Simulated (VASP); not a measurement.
# CsGeBr3 (R3m) in VASP: notebook, part 2 of 2

VASP 6.6.1. The steps go on from the part before.

## 4. Single point, PBEsol

This run uses another cell than the first one, of 36.40 Å³/atom.

The input, INCAR:

```
SYSTEM = CsGeBr3
ALGO = Normal
EDIFF = 1E-6
ENCUT = 500
GGA = PS
GGA_COMPAT = .FALSE.
ISIF = 2
ISMEAR = 0
LASPH = .TRUE.
LCHARG = .TRUE.
LELF = .TRUE.
LREAL = .FALSE.
LVHAR = .TRUE.
LWAVE = .FALSE.
NBANDS = 30
NELM = 120
PREC = Accurate
SIGMA = 0.05
```

The input, KPOINTS:

```
k-points
0
G
  4 4 4
  0 0 0
```

The input, POSCAR:

```
CsGeBr3
1.0
    3.9692830000      2.2916670000      3.3349690000
   -3.9692830000      2.2916670000      3.3349690000
    0.0000000000     -4.5833330000      3.3349690000
Cs Ge Br
1 1 3
Direct
    0.0013040000      0.0013040000      0.0013040000
    0.4770830000      0.4770830000      0.4770830000
    0.0286680000      0.5054720000      0.5054720000
    0.5054720000      0.5054720000      0.0286680000
    0.5054720000      0.0286680000      0.5054720000
```

Potentials or basis: VASP PAW PBE potentials, release 64 (Cs_sv, Ge_d, Br).

Command:

```
$ cat potpaw_PBE.64/Cs_sv/POTCAR potpaw_PBE.64/Ge_d/POTCAR potpaw_PBE.64/Br/POTCAR > POTCAR
$ mpirun -np 1 vasp_std > vasp.out
```

OUTCAR:

```text
SYSTEM = CsGeBr3
   EDIFF = 1E-6
   ENCUT = 500
   GGA = PS
   ISIF = 2
   ISMEAR = 0
   LASPH = .TRUE.
   LREAL = .FALSE.
   NELM = 120
   PREC = Accurate

 ion  position               nearest neighbor table
   1  0.001  0.001  0.001-
   2  0.477  0.477  0.477-   4 2.55   3 2.55   5 2.55
   3  0.029  0.505  0.505-   2 2.55
   4  0.505  0.505  0.029-   2 2.55
   5  0.505  0.029  0.505-   2 2.55

  LATTYP: Found a trigonal (rhomboedric) cell.
 ALAT       =     5.6682413163
 COS(alpha) =     0.0192519526

  Lattice vectors:

 A1 = (   3.9692830000,   2.2916670000,   3.3349690000)
 A2 = (  -3.9692830000,   2.2916670000,   3.3349690000)
 A3 = (   0.0000000000,  -4.5833330000,   3.3349690000)

Analysis of symmetry for initial positions (statically):
=====================================================================
 Subroutine PRICEL returns:
 Original cell was already a primitive cell.

 Routine SETGRP: Setting up the symmetry group for a
 trigonal (rhombohedral) supercell.

 Subroutine GETGRP returns: Found  6 space group operations
 (whereof  6 operations were pure point group operations)
 out of a pool of 12 trial point group operations.

The static configuration has the point symmetry C_3v.

Analysis of symmetry for dynamics (positions and initial velocities):
=====================================================================
 Subroutine PRICEL returns:
 Original cell was already a primitive cell.

 Routine SETGRP: Setting up the symmetry group for a
 trigonal (rhombohedral) supercell.

 Subroutine GETGRP returns: Found  6 space group operations
 (whereof  6 operations were pure point group operations)
 out of a pool of 12 trial point group operations.

[... 110 lines left out ...]
   EFERMI_NEDOS =   21; number of points for ismear=-14 and -15
   IALGO  =     38    algorithm
   IMIX   =      4    mixing-type and parameters
     AMIX     =   0.40;   BMIX     =  1.00
     AMIX_MAG =   1.60;   BMIX_MAG =  1.00
  volume/ion in A,a.u.               =      36.40       245.66
  Fermi-wavevector in a.u.,A,eV,Ry     =   1.019820  1.927180 14.150506  1.040033
  Thomas-Fermi vector in A             =   2.153355
   LORBIT       =      0    0 simple, 1 ext, 2 COOP (PROOUT), +10 PAW based schemes
   GGA     = PS    functional components
   LHFCALC =     F    Hartree Fock is set to
   AEXX    =    0.0000 exact exchange contribution
   IVDW    =     0    specifies the selected vdW correction
   LEPSILON=     F    determine dielectric tensor
   LRPA    =     F    only Hartree local field effects (RPA)
 non-spin polarized calculation
 Gauss-broadening in eV      SIGMA  =   0.05
  energy-cutoff  :      500.00
  volume of cell :      182.01
 maximum number of plane-waves:      4668
 NGX is ok and might be reduce to    42
   NGX = 21   NGY = 21   NGZ = 21

 number of electron      43.9999982 magnetization

 Free energy of the ion-electron system (eV)
  ---------------------------------------------------
  ext. energy  EPLUGINS =         0.00000000
  ---------------------------------------------------
  free energy    TOTEN  =       -16.96504622 eV

  energy without entropy =      -16.96504622  energy(sigma->0) =      -16.96504622

 E-fermi :   1.5059     XC(G=0):  -8.0812

 val. band max:        1.2998904653   @ k =   0.5000   0.5000   0.5000
 cond. band min:       2.4120919004   @ k =   0.5000   0.5000   0.5000
 fundamental gap:      1.1122014351
 Fermi energy:         1.5058908968

 k-point     1 :       0.0000    0.0000    0.0000
  band No.  band energies     occupation
      1     -23.5450      2.00000
      2     -23.5450      2.00000
      3     -23.5224      2.00000
      4     -23.5224      2.00000
      5     -23.5107      2.00000
      6     -20.1555      2.00000
[... 418 lines left out ...]
     29       6.3121      0.00000
     30       7.7246      0.00000

------------------------ aborting loop because EDIFF is reached ----------------------------------------

  FORCE on cell =-STRESS in cart. coord.  units (eV):
  Direction    XX          YY          ZZ          XY          YZ          ZX
  --------------------------------------------------------------------------------------
  -------------------------------------------------------------------------------------
  Total       -0.6670381     -0.6670382     -0.5725290      0.0000000     -0.0000001      0.0000000
  in kB       -5.8715760     -5.8715763     -5.0396630      0.0000000     -0.0000005      0.0000000
  external PRESSURE =      -5.5942718 kB  Pullay stress =       0.0000000 kB

 VOLUME and BASIS-vectors are now :
 -----------------------------------------------------------------------------
  energy-cutoff  :      500.00
  volume of cell :      182.01
      direct lattice vectors                 reciprocal lattice vectors
     3.969283000  2.291667000  3.334969000     0.125967335  0.072727273  0.099950947
    -3.969283000  2.291667000  3.334969000    -0.125967335  0.072727273  0.099950947
     0.000000000 -4.583333000  3.334969000     0.000000000 -0.145454545  0.099950969

 POSITION                                       TOTAL-FORCE (eV/Angst)
 -----------------------------------------------------------------------------------
      0.00000      0.00000      0.01305         0.000000      0.000000      0.000120
      0.00000      0.00000      4.77317         0.000000      0.000000      0.086852
     -1.89257     -1.09268      3.46707        -0.022763     -0.013142     -0.028991
      0.00000      2.18535      3.46707         0.000000      0.026284     -0.028991
      1.89257     -1.09268      3.46707         0.022763     -0.013142     -0.028991
 -----------------------------------------------------------------------------------
    total drift:                                0.000000     -0.000009      0.001291

  FREE ENERGIE OF THE ION-ELECTRON SYSTEM (eV)
  ---------------------------------------------------
  free  energy   TOTEN  =       -16.9650462209 eV

  energy  without entropy=      -16.9650462209  energy(sigma->0) =      -16.96504622
```

OSZICAR:

```text
N       E                     dE             d eps       ncg     rms          rms(c)
DAV:   1     0.369133906876E+03    0.36913E+03   -0.18834E+04  1004   0.180E+03
DAV:   2     0.353624692072E+02   -0.33377E+03   -0.31802E+03   928   0.487E+02
DAV:   3    -0.150361173505E+02   -0.50399E+02   -0.49840E+02   932   0.132E+02
DAV:   4    -0.172481096115E+02   -0.22120E+01   -0.22053E+01   980   0.352E+01
DAV:   5    -0.172964284139E+02   -0.48319E-01   -0.48305E-01   974   0.465E+00    0.563E+00
DAV:   6    -0.169841509457E+02    0.31228E+00   -0.52428E-01  1212   0.466E+00    0.339E+00
DAV:   7    -0.169620416194E+02    0.22109E-01   -0.23143E-01   966   0.216E+00    0.102E+00
DAV:   8    -0.169642944889E+02   -0.22529E-02   -0.28796E-02  1002   0.133E+00    0.161E-01
DAV:   9    -0.169647672591E+02   -0.47277E-03   -0.24443E-03   994   0.427E-01    0.643E-02
DAV:  10    -0.169649898715E+02   -0.22261E-03   -0.36217E-04   968   0.107E-01    0.371E-02
DAV:  11    -0.169650434151E+02   -0.53544E-04   -0.94655E-05   970   0.710E-02    0.943E-03
DAV:  12    -0.169650455402E+02   -0.21250E-05   -0.10625E-05   986   0.159E-02    0.538E-03
DAV:  13    -0.169650462209E+02   -0.68076E-06   -0.16095E-06   746   0.676E-03
   1 F= -.16965046E+02 E0= -.16965046E+02  d E =-.187196E-10
```

stdout:

```text
POSCAR found type information on POSCAR CsGeBr
 POSCAR found :  3 types and       5 ions
 scaLAPACK will be used
 -----------------------------------------------------------------------------
|                                                                             |
|                                                                             |
|     You enforced a specific xc type in the INCAR file but a different       |
|     I HOPE YOU KNOW WHAT YOU ARE DOING!                                     |
|                                                                             |
 -----------------------------------------------------------------------------

 LDA part: xc-table for (Slater+PW92), standard interpolation
 POSCAR, INCAR and KPOINTS ok, starting setup
 FFT: planning ... GRIDC
 FFT: planning ... GRID_SOFT
 FFT: planning ... GRID
 WAVECAR not read
 entering main loop
```

Wall time 57 s (1 thread of Intel Xeon 8481C, shared host); peak memory 0.29 GiB.

Results:

* Free energy: -16.9650 eV
* Pressure: -0.6 GPa
* Largest force: 0.087 eV/Å
* Band gap on the k mesh: 1.11 eV

Forces on the atoms (eV/Å):
```
Cs   0.000  0.000  0.000
Ge   0.000  0.000  0.087
Br  -0.023 -0.013 -0.029
Br   0.000  0.026 -0.029
Br   0.023 -0.013 -0.029
```

Stress tensor (GPa, compression positive):
```
-0.59  0.00  0.00
 0.00 -0.59  0.00
 0.00  0.00 -0.50
```

Caveat: the PAW data sets were made with another functional, which shifts forces and pressure a little; spin-orbit coupling is left out, which moves the levels of the heavy elements.

## 5. Summary

| cell | gap on the mesh (eV) | pressure (GPa) | largest force (eV/Å) |
| --- | --- | --- | --- |
| a = 5.662 Å, angles 89.0°, 5 atoms | 1.09 | -0.5 | 0.11 |
| a = 5.649 Å, angles 89.3°, 5 atoms | 1.05 | -0.4 | 0.17 |
| a = 5.668 Å, angles 88.9°, 5 atoms | 1.11 | -0.6 | 0.09 |

Alike in all rows: task single point; level PBEsol; potentials or basis VASP PAW PBE potentials, release 64 (Cs_sv, Ge_d, Br); no spin polarisation; k mesh 4 × 4 × 4; cutoff (eV) 500; smearing gaussian 0.05 eV.

Caveats: the PAW data sets were made with another functional, which shifts forces and pressure a little; spin-orbit coupling is left out, which moves the levels of the heavy elements.

Absolute energies hang on the potentials; compare differences alone.
